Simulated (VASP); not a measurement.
# KCuCl3 (Pm-3m) in VASP: single point with PBEsol

Aim: the single point of KCuCl3 with PBEsol.

Everything below comes from runs of VASP 6.6.1. Logs are shortened: lines on timing, memory, paths and dates and some standing lists are left out, and cuts for length are marked.

### 1 The cell of the first run

It takes space group Pm-3m (No. 221, cubic). The conventional cell has a = 4.798 Å, b = 4.798 Å, c = 4.798 Å, α = 90.00°, β = 90.00°, γ = 90.00°. Within 4.5 Å of K (site symmetry m-3m) lie 12 Cl at 3.39 Å and 8 Cu at 4.16 Å. Cu (site symmetry m-3m) has 6 Cl at 2.40 Å within 3.2 Å. Within 3.2 Å of Cl (site symmetry 4/mmm) lie 2 Cu at 2.40 Å.

### 2 Single point, PBEsol

Contents of INCAR:

```
PREC = Accurate ; ENCUT = 820
EDIFF = 1E-6 ; ISMEAR = -1
SIGMA = 0.05 ; LREAL = F
LASPH = T ; NELM = 120
ALGO = Normal ; ISIF = 2
LWAVE = F ; LCHARG = F
GGA = PS ; NBANDS = 32
GGA_COMPAT = F
```

Contents of KPOINTS:

```
Automatic mesh
0
Gamma
  6 6 6
```

Contents of POSCAR:

```
KCuCl3
1.0
    4.7980520000      0.0000000000      0.0000000000
    0.0000000000      4.7980520000      0.0000000000
    0.0000000000      0.0000000000      4.7980520000
K Cu Cl
1 1 3
Direct
    0.0000000000      0.0000000000      0.0000000000
    0.5000000000      0.5000000000      0.5000000000
    0.0000000000      0.5000000000      0.5000000000
    0.5000000000      0.0000000000      0.5000000000
    0.5000000000      0.5000000000      0.0000000000
```

Potentials or basis: VASP PAW PBE potentials, release 64 (K_sv, Cu_sv_GW, Cl).

Started as:

```
> cat potpaw_PBE.64/K_sv/POTCAR potpaw_PBE.64/Cu_sv_GW/POTCAR potpaw_PBE.64/Cl/POTCAR > POTCAR
> mpirun -np 1 vasp_std > vasp.out
```

OUTCAR:

```text
PREC = Accurate
   ENCUT = 820
   EDIFF = 1E-6
   ISMEAR = -1
   LREAL = F
   LASPH = T
   NELM = 120
   ISIF = 2
   GGA = PS

 ion  position               nearest neighbor table
   1  0.000  0.000  0.000-
   2  0.500  0.500  0.500-   3 2.40   4 2.40   5 2.40   5 2.40   4 2.40   3 2.40
   3  0.000  0.500  0.500-   2 2.40   2 2.40
   4  0.500  0.000  0.500-   2 2.40   2 2.40
   5  0.500  0.500  0.000-   2 2.40   2 2.40

  LATTYP: Found a simple cubic cell.
 ALAT       =     4.7980520000

  Lattice vectors:

 A1 = (   4.7980520000,   0.0000000000,   0.0000000000)
 A2 = (   0.0000000000,   4.7980520000,   0.0000000000)
 A3 = (   0.0000000000,   0.0000000000,   4.7980520000)

Analysis of symmetry for initial positions (statically):
=====================================================================
 Subroutine PRICEL returns:
 Original cell was already a primitive cell.

 Routine SETGRP: Setting up the symmetry group for a
 simple cubic supercell.

 Subroutine GETGRP returns: Found 48 space group operations
 (whereof 48 operations were pure point group operations)
 out of a pool of 48 trial point group operations.

The static configuration has the point symmetry O_h .

Analysis of symmetry for dynamics (positions and initial velocities):
=====================================================================
 Subroutine PRICEL returns:
 Original cell was already a primitive cell.

 Routine SETGRP: Setting up the symmetry group for a
 simple cubic supercell.

 Subroutine GETGRP returns: Found 48 space group operations
 (whereof 48 operations were pure point group operations)
 out of a pool of 48 trial point group operations.

The dynamic configuration has the point symmetry O_h .

 Subroutine INISYM returns: Found 48 space group operations
 (whereof 48 operations are pure point group operations),
 and found     1 'primitive' translations

----------------------------------------------------------------------------------------

                                     Primitive cell

  volume of cell :     110.4574

  direct lattice vectors                    reciprocal lattice vectors
     4.798052000  0.000000000  0.000000000     0.208417916  0.000000000  0.000000000
     0.000000000  4.798052000  0.000000000     0.000000000  0.208417916  0.000000000
     0.000000000  0.000000000  4.798052000     0.000000000  0.000000000  0.208417916

  length of vectors
     4.798052000  4.798052000  4.798052000     0.208417916  0.208417916  0.208417916
[... 82 lines left out ...]
   EDIFF  = 0.1E-05   stopping-criterion for ELM
   LREAL  =      F    real-space projection
   EDIFFG = 0.1E-04   stopping-criterion for IOM
   NSW    =      0    number of steps for IOM
   IBRION =     -1    ionic relax: 0-MD 1-quasi-New 2-CG
   NFREE  =      0    steps in history (QN), initial steepest desc. (CG)
   ISIF   =      2    stress and relaxation
   ISYM   =      2    0-nonsym 1-usesym 2-fastsym
   POTIM  = 0.5000    time-step for ionic-motion
   TEBEG  =    0.0;   TEEND  =   0.0 temperature during run
   PSTRESS=    0.0 pullay stress
   NELECT =      49.0000    total number of electrons
   NUPDOWN=      -1.0000    fix difference up-down
   EMIN   =  10.00;   EMAX   =-10.00  energy-range for DOS
   EFERMI =   0.00;   METHOD = LEGACY
   ISMEAR =    -1;   SIGMA  =   0.05  broadening in eV -4-tet -1-fermi 0-gaus
   EFERMI_NEDOS =   21; number of points for ismear=-14 and -15
   IALGO  =     38    algorithm
   IMIX   =      4    mixing-type and parameters
     AMIX     =   0.40;   BMIX     =  1.00
     AMIX_MAG =   1.60;   BMIX_MAG =  1.00
  volume/ion in A,a.u.               =      22.09       149.08
  Fermi-wavevector in a.u.,A,eV,Ry     =   1.248558  2.359432 21.210068  1.558896
  Thomas-Fermi vector in A             =   2.382639
   LORBIT       =      0    0 simple, 1 ext, 2 COOP (PROOUT), +10 PAW based schemes
   GGA     = PS    functional components
   LHFCALC =     F    Hartree Fock is set to
   AEXX    =    0.0000 exact exchange contribution
   IVDW    =     0    specifies the selected vdW correction
   LEPSILON=     F    determine dielectric tensor
   LRPA    =     F    only Hartree local field effects (RPA)
 non-spin polarized calculation
  energy-cutoff  :      820.00
  volume of cell :      110.46
 maximum number of plane-waves:      5912
 NGX is ok and might be reduce to    48
   NGX = 23   NGY = 23   NGZ = 23

 number of electron      48.9999994 magnetization

 Free energy of the ion-electron system (eV)
  ---------------------------------------------------
  ext. energy  EPLUGINS =         0.00000000
  ---------------------------------------------------
  free energy    TOTEN  =       -17.04276775 eV

  energy without entropy =      -17.02273085  energy(sigma->0) =      -17.03274930

 E-fermi :   1.6741     XC(G=0):  -9.3321

 val. band max:        1.6405004461   @ k =   0.5000   0.3333   0.3333
 cond. band min:       1.6751574706   @ k =   0.3333   0.3333   0.3333
 fundamental gap:      0.0346570245
 Fermi energy:         1.6740884801

 k-point     1 :       0.0000    0.0000    0.0000
  band No.  band energies     occupation
      1    -110.2118      2.00000
      2     -67.7432      2.00000
      3     -67.7432      2.00000
      4     -67.7432      2.00000
      5     -26.7360      2.00000
      6     -13.3883      2.00000
[... 689 lines left out ...]
     31      10.3910      0.00000
     32      10.3911      0.00000

------------------------ aborting loop because EDIFF is reached ----------------------------------------

  FORCE on cell =-STRESS in cart. coord.  units (eV):
  Direction    XX          YY          ZZ          XY          YZ          ZX
  --------------------------------------------------------------------------------------
  -------------------------------------------------------------------------------------
  Total       -0.9518047     -0.9518047     -0.9518047      0.0000000     -0.0000000      0.0000000
  in kB      -13.8058634    -13.8058634    -13.8058634      0.0000000     -0.0000000      0.0000000
  external PRESSURE =     -13.8058634 kB  Pullay stress =       0.0000000 kB

 VOLUME and BASIS-vectors are now :
 -----------------------------------------------------------------------------
  energy-cutoff  :      820.00
  volume of cell :      110.46
      direct lattice vectors                 reciprocal lattice vectors
     4.798052000  0.000000000  0.000000000     0.208417916  0.000000000  0.000000000
     0.000000000  4.798052000  0.000000000     0.000000000  0.208417916  0.000000000
     0.000000000  0.000000000  4.798052000     0.000000000  0.000000000  0.208417916

 POSITION                                       TOTAL-FORCE (eV/Angst)
 -----------------------------------------------------------------------------------
      0.00000      0.00000      0.00000         0.000000      0.000000      0.000000
      2.39903      2.39903      2.39903         0.000000      0.000000      0.000000
      0.00000      2.39903      2.39903         0.000000      0.000000      0.000000
      2.39903      0.00000      2.39903         0.000000      0.000000      0.000000
      2.39903      2.39903      0.00000         0.000000      0.000000      0.000000
 -----------------------------------------------------------------------------------
    total drift:                                0.000000     -0.000000     -0.000000

  FREE ENERGIE OF THE ION-ELECTRON SYSTEM (eV)
  ---------------------------------------------------
  free  energy   TOTEN  =       -17.0427677485 eV

  energy  without entropy=      -17.0227308536  energy(sigma->0) =      -17.03274930
```

stdout:

```text
POSCAR found type information on POSCAR K CuCl
 POSCAR found :  3 types and       5 ions
 scaLAPACK will be used
 -----------------------------------------------------------------------------
|                                                                             |
|                                                                             |
|     You enforced a specific xc type in the INCAR file but a different       |
|     I HOPE YOU KNOW WHAT YOU ARE DOING!                                     |
|                                                                             |
 -----------------------------------------------------------------------------

 LDA part: xc-table for (Slater+PW92), standard interpolation
 POSCAR, INCAR and KPOINTS ok, starting setup
 FFT: planning ... GRIDC
 FFT: planning ... GRID_SOFT
 FFT: planning ... GRID
 WAVECAR not read
 entering main loop
```

It took 100 s on 1 thread of Intel Xeon Platinum 8488C (Sapphire Rapids), shared host; peak memory 0.42 GiB.

What came out:

```yaml
Free_energy: -17.0428 eV
Pressure: -1.4 GPa
Band_gap_on_the_k_mesh: zero (an odd number of electrons rules out a gap without spin polarisation)
```

Levels at points of the mesh, in eV from the Fermi level:
```csv
k point,band 20,band 21,band 22,band 23,band 24,band 25,band 26,band 27,band 28,band 29
"(0.00, 0.00, 0.00)",-1.75,-1.75,-1.75,-1.35,-1.35,-1.35,2.37,4.74,6.06,6.06
"(0.50, 0.00, 0.00)",-2.06,-1.56,-1.56,-1.26,-1.26,-1.19,5.38,6.80,6.92,7.72
"(0.50, 0.50, 0.00)",-1.80,-1.53,-1.30,-1.30,-0.87,0.66,7.45,7.53,7.53,7.89
"(0.50, 0.50, 0.50)",-1.47,-0.84,-0.84,-0.84,0.67,0.67,5.88,6.09,6.09,6.09
```

Caveat: the PAW data sets were made with another functional, which shifts forces and pressure a little; an odd number of electrons without spin polarisation forces a metal; a magnetic or distorted state may lie lower. With open d or f shells a metallic result of PBEsol can be an artefact of self-interaction; +U or a hybrid may open a gap.

The gap in the log of VASP goes by the Fermi energy; the results here count the filled bands.